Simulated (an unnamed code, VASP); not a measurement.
## ZnGa2Te4 (I-4): VASP beside the unnamed code

One calculation is typed for both programs; each brings its own data sets. How far apart do they land? The cell is taken from a series of runs on this material, whose earlier steps may have relaxed, scaled, displaced or heated it; both programs get it as it stands.

Program: the unnamed code. Level of theory: plane waves, with VASP 6.6.1 beside it; r2SCAN. Results are calculated unless marked as measured.

## 1. Starting point

Symmetry: I-4, No. 82, tetragonal system. Conventional cell: a = 6.014 Å, b = 6.014 Å, c = 11.923 Å, α = 90.00°, β = 90.00°, γ = 90.00°. Nearest to Zn lie 4 Te at 2.66 Å. Ga has 4 Te at 2.64 Å nearest. Nearest to Ga lie 4 Te at 2.64 Å. Te has 2 Ga at 2.64 Å and 1 Zn at 2.66 Å nearest. Farther neighbours and most contacts between anions are not listed.

Structure file:

```xyz
7
Lattice="-3.0069 3.0069 5.9617 3.0069 -3.0069 5.9617 3.0069 3.0069 -5.9617" Properties=species:S:1:pos:R:3 pbc="T T T"
Zn    0.0000    0.0000    0.0000
Ga    0.0000    0.0000    5.9617
Ga    3.0069    0.0000    2.9808
Te    1.5751   -1.4128    7.5410
Te    1.5940    1.4318   -1.5793
Te    1.4128    1.5751    4.3824
Te    1.4318    4.4197    1.5793
```

## 2. VASP: relaxation of cell and atoms, r2SCAN

The relaxed volume is the usual yardstick between codes: in a stiff, nearly cubic crystal its relative difference is about their pressure difference at one cell divided by the bulk modulus.

Lines of VASP's logs that name or quote its potential files are left out.

INCAR reads:

```
SYSTEM = ZnGa2Te4
PREC = Accurate
ENCUT = 550
EDIFF = 1E-07
NELM = 120
ISMEAR = -1
SIGMA = 0.01
LREAL = .FALSE.
ALGO = Normal
METAGGA = R2SCAN
LASPH = .TRUE.
NBANDS = 38
LORBIT = 11
LWAVE = .FALSE.
LCHARG = .FALSE.
ISIF = 3
IBRION = 2
NSW = 80
EDIFFG = -0.005
GGA_COMPAT = .FALSE.
NELMIN = 4
EFERMI = MIDGAP
LMIXTAU = .TRUE.
KPAR = 2
```

POSCAR reads:

```
ZnGa2Te4
1.0
   -3.0068660000      3.0068660000      5.9616960000
    3.0068660000     -3.0068660000      5.9616960000
    3.0068660000      3.0068660000     -5.9616960000
Zn Ga Te
1 2 4
Direct
    0.0000000000      0.0000000000      0.0000000000
    0.5000000000      0.5000000000      0.0000000000
    0.2500000000      0.7500000000      0.5000000000
    0.3975161872      0.8943657309      0.0269762603
    0.1056341853      0.1326102793      0.5031502900
    0.6294599893      0.6024837289      0.4968495437
    0.8673895544      0.3705400107      0.9730237397
```

KPOINTS reads:

```
Automatic mesh
0
Gamma
6 6 6
0 0 0
```

Potentials, in the order of the species: Zn, Ga_d and Te (PBE family, release 64).

On the command line:

```
> mpirun -np 2 vasp_std
```

Numbers of over 12 decimals in the logs are rounded to 6 here.

The program printed:

```text
[banner, memory and clock lines left out]
running    2 mpi-ranks, on    1 nodes
 distrk:  each k-point on    1 cores,    2 groups
 distr:  one band on    1 cores,    1 groups

 POSCAR found type information on POSCAR ZnGaTe
 POSCAR found :  3 types and       7 ions
|                                                                             |
|               ----> ADVICE to this user running VASP <----                  |
|                                                                             |
|     You enforced a specific xc type in the INCAR file but a different       |
|     [... a line on the potential file left out ...]
|     I HOPE YOU KNOW WHAT YOU ARE DOING!                                     |
|                                                                             |

 LDA part: xc-table for (None), standard interpolation
 POSCAR, INCAR and KPOINTS ok, starting setup
 FFT: planning ... GRIDC
 FFT: planning ... GRID_SOFT
 FFT: planning ... GRID
 WAVECAR not read
 entering main loop
       N       E                     dE             d eps       ncg     rms          rms(c)
DAV:   1     0.389643596424E+03    0.38964E+03   -0.28567E+04  2784   0.200E+03
DAV:   2    -0.721868443414E+02   -0.46183E+03   -0.44711E+03  3018   0.509E+02
DAV:   3    -0.140965496239E+03   -0.68779E+02   -0.66772E+02  3238   0.156E+02
DAV:   4    -0.144424467207E+03   -0.34590E+01   -0.34371E+01  3300   0.353E+01
DAV:   5    -0.144529225347E+03   -0.10476E+00   -0.10469E+00  3694   0.575E+00    0.991E+00
DAV:   6    -0.139510733349E+03    0.50185E+01   -0.24921E+00  3496   0.260E+01    0.773E+00
DAV:   7    -0.135279664667E+03    0.42311E+01   -0.14899E+00  2952   0.978E+00    0.275E+00
DAV:   8    -0.136485143838E+03   -0.12055E+01   -0.10173E+00  3024   0.567E+00    0.137E+00
DAV:   9    -0.136639726747E+03   -0.15458E+00   -0.12915E-01  3006   0.223E+00    0.819E-01
DAV:  10    -0.136705301076E+03   -0.65574E-01   -0.15303E-02  3278   0.852E-01    0.460E-01
DAV:  11    -0.136730638640E+03   -0.25338E-01   -0.27962E-02  2802   0.118E+00    0.167E-01
DAV:  12    -0.136734216439E+03   -0.35778E-02   -0.55879E-03  3078   0.639E-01    0.645E-02
DAV:  13    -0.136734433733E+03   -0.21729E-03   -0.36259E-04  3340   0.220E-01    0.390E-02
DAV:  14    -0.136733859047E+03    0.57469E-03   -0.74547E-04  2994   0.202E-01    0.163E-02
DAV:  15    -0.136734529688E+03   -0.67064E-03   -0.33448E-04  2922   0.133E-01    0.643E-03
DAV:  16    -0.136734555275E+03   -0.25588E-04   -0.44934E-05  3104   0.432E-02    0.606E-03
DAV:  17    -0.136734554206E+03    0.10696E-05   -0.27616E-06  3834   0.161E-02    0.778E-03
DAV:  18    -0.136734552065E+03    0.21412E-05   -0.46741E-07  2902   0.702E-03    0.520E-03
DAV:  19    -0.136734567440E+03   -0.15375E-04   -0.11389E-05  2898   0.225E-02    0.408E-03
DAV:  20    -0.136734568588E+03   -0.11481E-05   -0.58223E-07  3186   0.535E-03    0.442E-03
DAV:  21    -0.136734568369E+03    0.21894E-06   -0.11200E-07  1842   0.389E-03    0.304E-03
DAV:  22    -0.136734568426E+03   -0.57636E-07   -0.15328E-07  2000   0.217E-03
   1 F= -.13673457E+03 E0= -.13673457E+03  d E =-.136735E+03
[...]
2 F= -.13673462E+03 E0= -.13673462E+03  d E =-.468135E-04
[...]
3 F= -.13673463E+03 E0= -.13673463E+03  d E =-.566116E-04
 curvature:  -1.23 expect dE=-0.952E-04 dE for cont linesearch -0.661E-08
 trial: gam= 0.96774 g(F)=  0.622E-05 g(S)=  0.711E-04 ort = 0.653E-06 (trialstep = 0.670E+00)
 search vector abs. value=  0.153E-03
 bond charge predicted
       N       E                     dE             d eps       ncg     rms          rms(c)
DAV:   1    -0.136734860216E+03   -0.23521E-03   -0.47283E-03  3462   0.659E-01    0.104E-01
DAV:   2    -0.136734736581E+03    0.12363E-03   -0.69632E-04  3510   0.384E-01    0.497E-02
DAV:   3    -0.136734687107E+03    0.49474E-04   -0.58340E-05  3860   0.789E-02    0.206E-02
DAV:   4    -0.136734677931E+03    0.91764E-05   -0.26856E-05  3142   0.395E-02    0.505E-03
DAV:   5    -0.136734678665E+03   -0.73450E-06   -0.82433E-06  2856   0.248E-02    0.334E-03
DAV:   6    -0.136734678108E+03    0.55695E-06   -0.23787E-06  2934   0.141E-02    0.191E-03
DAV:   7    -0.136734677773E+03    0.33581E-06   -0.10626E-06  2580   0.990E-03    0.627E-04
DAV:   8    -0.136734677787E+03   -0.14661E-07   -0.11198E-07  2042   0.271E-03
   4 F= -.13673468E+03 E0= -.13673468E+03  d E =-.527493E-04
 trial-energy change:   -0.000053  1 .order   -0.000038   -0.000052   -0.000024
 step:   0.7902(harm=  1.2300)  dis= 0.00042  next Energy=  -136.734680 (dE=-0.550E-04)
 reached required accuracy - stopping structural energy minimisation
```

From OUTCAR (step 2):

```text
ion  position               nearest neighbor table
   1  0.000  0.000  0.000-   5 2.66   4 2.66   7 2.66   6 2.66
   2  0.500  0.500  0.000-   4 2.64   7 2.64   6 2.64   5 2.64
   3  0.250  0.750  0.500-   5 2.64   7 2.64   6 2.64   4 2.64
   4  0.398  0.894  0.027-   2 2.64   3 2.64   1 2.66
   5  0.106  0.133  0.503-   2 2.64   3 2.64   1 2.66
   6  0.629  0.602  0.497-   2 2.64   3 2.64   1 2.66
   7  0.867  0.371  0.973-   2 2.64   3 2.64   1 2.66

  LATTYP: Found a body centered tetragonal cell.
 ALAT       =     6.0137320000
 C/A-ratio  =     1.9826942737

 Subroutine GETGRP returns: Found  4 space group operations
 (whereof  4 operations were pure point group operations)

The static configuration has the point symmetry S_4 .

 Found     36 irreducible k-points:

   k-points           NKPTS =     36   k-points in BZ     NKDIM =     36   number of bands    NBANDS=     38

   dimension x,y,z NGX =    56 NGY =   56 NGZ =   56
   dimension x,y,z NGXF=   112 NGYF=  112 NGZF=  112

   ENCUT  =  550.0 eV  40.42 Ry    6.36 a.u.  14.00 14.00 14.00*2*pi/ulx,y,z

   NELECT =      62.0000    total number of electrons

 k-points in reciprocal lattice and weights: Automatic mesh
   0.00000000  0.00000000  0.00000000       0.005
   0.16666667 -0.00000000  0.00000000       0.037
   0.33333333 -0.00000000  0.00000000       0.037
   0.50000000 -0.00000000  0.00000000       0.019
   0.16666667  0.16666667  0.00000000       0.037
   0.33333333  0.16666667  0.00000000       0.037
  -0.33333333 -0.16666667  0.50000000       0.037
   0.50000000  0.16666667  0.00000000       0.037
   0.50000000 -0.16666667 -0.33333333       0.037
[...]
-0.33333333 -0.33333333  0.33333333       0.009
   0.50000000  0.50000000  0.50000000       0.005

 average (electrostatic) potential at core
       1 -40.9460       2 -71.5003       3 -71.4915       4 -95.1302       5 -95.1302
       6 -95.1302       7 -95.1302

 E-fermi :   4.3275

 k-point     1 :       0.0000    0.0000    0.0000
  band No.  band energies     occupation
    ...
     27       1.5322      2.00000
     28       1.5322      2.00000
     29       3.5343      2.00000
     30       3.5908      2.00000
     31       3.5908      2.00000
     32       5.1202      0.00000
     33       5.6391      0.00000
     34       6.0665      0.00000
     35       7.7539      0.00000
     36       7.7540      0.00000
    ...

 k-point     2 :       0.1667   -0.0000    0.0000
  band No.  band energies     occupation
    ...
     27       1.5204      2.00000
     28       1.6599      2.00000
     29       2.7377      2.00000
     30       3.3147      2.00000
     31       3.4585      2.00000
     32       5.6966      0.00000
     33       5.9345      0.00000
     34       6.4708      0.00000
     35       7.1590      0.00000
     36       7.5731      0.00000
    ...

 k-point     3 :       0.3333   -0.0000    0.0000
  band No.  band energies     occupation
    ...
     27       1.6106      2.00000
     28       1.8138      2.00000
     29       2.1164      2.00000
     30       2.7419      2.00000
     31       3.1930      2.00000
     32       5.9880      0.00000
     33       6.3129      0.00000
     34       7.0319      0.00000
     35       7.3313      0.00000
     36       7.6411      0.00000
    ...

  Total       -0.0201215     -0.0201215     -0.0312594      0.0000070     -0.0000000      0.0000000
  in kB       -0.1494915     -0.1494915     -0.2322403      0.0000523     -0.0000000      0.0000000
  external PRESSURE =      -0.1770744 kB  Pullay stress =       0.0000000 kB

  energy-cutoff  :      550.00
  volume of cell :      215.65
      direct lattice vectors                 reciprocal lattice vectors
    -3.009651909  3.009653030  5.951981020     0.000000031  0.166132138  0.084005644
     3.009651909 -3.009653030  5.951981020     0.166132138 -0.000000031  0.084005644
     3.009653030  3.009651909 -5.951981020     0.166132169  0.166132107  0.000000000

 POSITION                                       TOTAL-FORCE (eV/Angst)
 -----------------------------------------------------------------------------------
      3.00965      3.00965      5.95198         0.000000      0.000000     -0.000000
      3.00965      3.00965      0.00000         0.000000      0.000000     -0.000000
      3.00965     -0.00000      2.97599        -0.000000      0.000000     -0.000000
      1.57705     -1.41362      7.52991        -0.002471     -0.000766      0.003948
      1.59604      1.43260     -1.57793        -0.000766      0.002471     -0.003948
      1.41362      1.57705      4.37405         0.000766     -0.002471     -0.003948
      1.43260      4.42327      1.57793         0.002471      0.000766      0.003948
 -----------------------------------------------------------------------------------
    total drift:                                0.000301      0.000014      0.000192

  FREE ENERGIE OF THE ION-ELECTRON SYSTEM (eV)
  ---------------------------------------------------
  free  energy   TOTEN  =      -136.7346777872 eV

  energy  without entropy=     -136.7346777872  energy(sigma->0) =     -136.73467779

 reached required accuracy - stopping structural energy minimisation

 total charge
# of ion       s       p       d       tot
------------------------------------------
    1        0.536   0.421   9.771  10.728
    2        0.853   0.705   9.989  11.547
    3        0.853   0.704   9.988  11.545
    4        1.376   2.051   0.029   3.455
    5        1.376   2.051   0.029   3.455
    6        1.376   2.051   0.029   3.455
    7        1.376   2.051   0.029   3.455
--------------------------------------------------
tot          7.744  10.034  29.862  47.640

[... 3 further parts left out ...]
```

CONTCAR:

```
ZnGa2Te4
   1.00000000000000
    -3.0096519093670078    3.0096530295955781    5.9519810197236627
     3.0096519093670078   -3.0096530295955781    5.9519810197236627
     3.0096530295955781    3.0096519093670078   -5.9519810197236627
  Zn              Ga              Te
     1     2     4
Direct
     1.0000000000000000    1.0000000000000000    1.0000000000000000
     0.5000000000000000    0.5000000000000000    1.0000000000000000
     0.2500000000000000    0.7500000000000000    0.5000000000000000
     0.3977076538559049    0.8945543075114577    0.0271523258401097
     0.1054456086885389    0.1325977682286509    0.5031531800444494
     0.6294445881842013    0.6022922622440900    0.4968466536555528
     0.8674020654713513    0.3705554118157986    0.9728476741598903
```

The run keeps the 4 symmetry operations of its start, so it cannot find a distortion of lower symmetry.

(Continued in part 2 of 2.)

[Lines on the potential files, build, host, timing and source positions are cut from VASP's logs without a mark.]

[Logs are printed without paths, hosts, clocks, repeated set-up lines and the standing remarks that a program may print on its own settings, such as how far it seeks lower states.]

[Hosts, paths, dates, database ids (printed as entryN), source tags and the programs' standing remarks are cut or masked in the printed files.]

[VASP runs that did not converge can be left out without a line of their own.]
